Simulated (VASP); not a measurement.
# Cu2SeS with TPSS + D2: from relaxation to properties, part 2 of 2

Wanted: the relaxed cell of Cu2SeS and its properties. The cell is invented: it takes the structure of a Materials Project entry for CuS (space group 216 there), with some of its atoms replaced by other elements, volume scaled by an estimate. It may not be a known or stable phase. Left out of this account: 1 further run (core levels: core levels are not valid at this level).

VASP 6.6.1, plane waves and PAW; the level of theory is named at each step.

So far. Step 4 (Density, ELF and potential (TPSS + D2)): In this run the pressure is 0.03 GPa, small enough to go on. Step 5 (Band structure (TPSS + D2)): There is no gap at this level. The relaxed cell has a = 3.663, c = 18.285 Å (conventional setting).

### 6. Total and projected DOS (TPSS + D2)

A density of states needs more k-points than a total energy; ISMEAR = -5 takes tetrahedra, and LORBIT projects the states on the PAW spheres. The mesh is finer than in the run before.

INCAR reads:

```
SYSTEM = Cu2SeS
PREC = Accurate
ENCUT = 400
EDIFF = 1E-06
NELM = 100
ISMEAR = -5
SIGMA = 0.05
LREAL = .FALSE.
ALGO = Normal
METAGGA = TPSS
IVDW = 10
LASPH = .TRUE.
NBANDS = 31
LORBIT = 11
LWAVE = .FALSE.
LCHARG = .FALSE.
KPAR = 2
NEDOS = 2001
```

POSCAR reads:

```
Cu2SeS
1.0
    1.8315261893      1.0574321058      6.0951431611
   -1.8315261893      1.0574321058      6.0951431611
    0.0000000000     -2.1148642116      6.0951431611
Se Cu S
1 2 1
Direct
    0.0030123159      0.0030123159      0.0030123159
    0.1313189986      0.1313189986      0.1313189986
    0.6173115375      0.6173115375      0.6173115375
    0.4983571479      0.4983571479      0.4983571479
```

KPOINTS reads:

```
Automatic mesh
0
Gamma
11 11 11
0 0 0
```

The projector-augmented-wave data sets are Se, Cu and S (PBE family, release 64).

The run is started by

```
$ mpirun -np 2 vasp_std
```

The job ended after 11 min (2 MPI ranks of Intel Xeon 6975P-C (Granite Rapids), shared host; peak memory 0.78 GiB).

With tetrahedra the forces and stress of a metal are not exact derivatives of the energy.

Numbers from this step:

```
irreducible k-points   : 146
free energy (TOTEN)    : -45.80 eV
Fermi energy           : 4.530 eV
pressure               : 0.04729 GPa
DOS at the Fermi level : 3.291 states/eV/cell
```

The density of states has structure finer than the step of the table below, so its rows give means over 0.5 eV, whole bins alone (the curve runs from -12.0 to 5.12 eV). Peaks (eV: height): total -4.29: 11.7, -3.81: 13.1, -2.84: 24.8, -2.70: 30.6; Cu d -3.81: 7.68, -2.84: 22.7, -2.70: 28.5, -2.42: 6.57; Se p -5.33: 0.877, -3.95: 1.57, -3.81: 2.35, -0.48: 0.618; S p -5.40: 1.33, -4.29: 2.01, -3.74: 0.586, -1.04: 0.519; Cu p -4.29: 0.335, -3.95: 0.297, -3.74: 0.400, -1.04: 0.251.

States under -12.0 eV and over 5.1 eV are left out. Density of states against energy, zero at the Fermi level; means over each step; values in states/eV/cell:

| energy (eV) | total | Cu d | Se p | S p | Cu p | Cu s |
| --- | --- | --- | --- | --- | --- | --- |
| -6.5 | 0 | 0 | 0 | 0 | 0 | 0 |
| -6.0 | 0.298 | 0.0284 | 0.0280 | 0.0650 | 0.00771 | 0.0424 |
| -5.5 | 5.21 | 0.729 | 0.601 | 1.00 | 0.141 | 0.646 |
| -5.0 | 2.42 | 0.625 | 0.303 | 0.395 | 0.0645 | 0.195 |
| -4.5 | 6.09 | 2.74 | 0.524 | 1.06 | 0.191 | 0.138 |
| -4.0 | 8.69 | 4.78 | 1.35 | 0.669 | 0.259 | 0.0612 |
| -3.5 | 1.31 | 0.726 | 0.235 | 0.0727 | 0.0494 | 0.00217 |
| -3.0 | 8.42 | 7.66 | 0.0272 | 0.0194 | 0.0240 | 0.0221 |
| -2.5 | 11.1 | 10.1 | 0.0839 | 0.0509 | 0.0592 | 0.0750 |
| -2.0 | 3.74 | 2.75 | 0.152 | 0.127 | 0.101 | 0.0923 |
| -1.5 | 3.99 | 2.36 | 0.288 | 0.313 | 0.199 | 0.0733 |
| -1.0 | 3.70 | 1.90 | 0.332 | 0.420 | 0.213 | 0.0619 |
| -0.5 | 3.32 | 1.44 | 0.506 | 0.373 | 0.209 | 0.0435 |
| 0.0 | 3.18 | 1.23 | 0.579 | 0.433 | 0.205 | 0.0265 |
| 0.5 | 1.67 | 0.613 | 0.354 | 0.243 | 0.0935 | 0.0110 |
| 1.0 | 0.803 | 0.286 | 0.195 | 0.125 | 0.0340 | 0.00294 |
| 1.5 | 0.0511 | 0.0181 | 0.0134 | 0.00860 | 0.00155 | 3.9e-5 |
| 2.0 | 0 | 0 | 0 | 0 | 0 | 0 |
| 2.5 | 0 | 0 | 0 | 0 | 0 | 0 |
| 3.0 | 0 | 0 | 0 | 0 | 0 | 0 |
| 3.5 | 0.00407 | 4.8e-5 | 8.3e-5 | 1.2e-4 | 1.3e-6 | 6.8e-4 |
| 4.0 | 0.186 | 0.0192 | 0.00315 | 0.00359 | 0.0148 | 0.00964 |
| 4.5 | 0.790 | 0.0718 | 0.0170 | 0.0198 | 0.0669 | 0.0497 |

The finer mesh and the other smearing move the Fermi level by -0.03 eV from the 7×7×7 run, a small shift, which tests the Fermi level alone. Of the states within 0.3 eV of the Fermi level, the largest shares in the PAW spheres are Cu d 39 %, Se p 18 % and S p 14 %. The rest lies in smaller channels or between the spheres.

### 7. Band structure (TPSS + D2 + SOC)

This step: TPSS with D2, spin-orbit coupling, no spin polarisation; plane waves and PAW (Se, Cu, S); invented cell (VASP 6.6.1).

The mesh alone shows little of the dispersion and can miss band extrema, so KPOINTS_OPT adds a path through the symmetry points after the self-consistent cycle. Spin-orbit coupling needs spinors and the noncollinear program, where each band holds one electron.

INCAR reads:

```
SYSTEM = Cu2SeS
PREC = Accurate
ENCUT = 400
EDIFF = 1E-06
NELM = 100
ISMEAR = -1
SIGMA = 0.05
LREAL = .FALSE.
ALGO = Normal
METAGGA = TPSS
IVDW = 10
LASPH = .TRUE.
LNONCOLLINEAR = .TRUE.
MAGMOM = 0 0 0 0 0 0 0 0 0 0 0 0
NBANDS = 46
GGA_COMPAT = .FALSE.
LSORBIT = .TRUE.
LMAXMIX = 4
LORBIT = 11
LWAVE = .FALSE.
LCHARG = .FALSE.
KPAR = 2
```

POSCAR is that of step 6.

KPOINTS reads:

```
Automatic mesh
0
Gamma
6 6 6
0 0 0
```

KPOINTS_OPT reads:

```
Line mode
16
Line-mode
Reciprocal
  0.00000000   0.00000000   0.00000000 GAMMA
  0.50000000   0.00000000   0.00000000 L

  0.50000000   0.00000000   0.00000000 L
  0.50000000   0.18673198  -0.18673198 B1

  0.81326802   0.50000000   0.18673198 B
  0.50000000   0.50000000   0.50000000 Z

  0.50000000   0.50000000   0.50000000 Z
  0.00000000   0.00000000   0.00000000 GAMMA

  0.00000000   0.00000000   0.00000000 GAMMA
  0.34336599   0.00000000  -0.34336599 X

  0.65663401   0.34336599   0.00000000 Q
  0.50000000   0.50000000   0.00000000 F

  0.50000000   0.50000000   0.00000000 F
  0.65663401   0.65663401   0.18673198 P1

  0.65663401   0.65663401   0.18673198 P1
  0.50000000   0.50000000   0.50000000 Z

  0.50000000   0.00000000   0.00000000 L
  0.81326802   0.34336599   0.34336599 P
```

The run is started by

```
$ mpirun -np 2 vasp_ncl
```

Wall time 35 min (2 MPI ranks).

The run was cut off at its time limit.

The self-consistent loop had finished, and the limit fell in the path of KPOINTS_OPT; fewer path points or more time would be the way on.

### 8. What came out

* relaxed volume: 17.71 Å³/atom
* relaxed conventional cell a, b, c: 3.663, 3.663, 18.285 Å; angles 90.0, 90.0, 120.0°
* space group after relaxing, within 0.02 Å: R3m (No. 160)
* band gap: none, a metal
* DOS at the Fermi level: 3.29 states/eV/cell

With TPSS + D2, Cu2SeS relaxes to 17.71 Å³/atom in space group R3m (held by the symmetry of the run) and comes out as a metal. Not obtained: band structure (TPSS + D2 + SOC), because the run hit its time limit. Band structure (TPSS + D2): Of the bands kept, 5 cross the Fermi level on this path. Spin-orbit coupling is left out; it would split some degenerate bands. The k-sampling is coarse for a metal, so the Fermi level, pressures and the shape of the cell carry errors. Magnetism was not tested. No search among competing phases was made. All values are for a static lattice at zero temperature.

[Lines on the potential files, build, host, timing and source positions are cut from VASP's logs without a mark.]

[Logs are printed without paths, hosts, clocks, repeated set-up lines and the standing remarks that a program may print on its own settings, such as how far it seeks lower states.]

[Hosts, paths, dates, database ids (printed as entryN), source tags and the programs' standing remarks are cut or masked in the printed files.]

[A measured line is paired with the nearest computed mode of its activity, which favours agreement.]

[In band tables of VASP the shares of atoms and orbitals are scaled to a sum of 1 inside the atoms' spheres.]
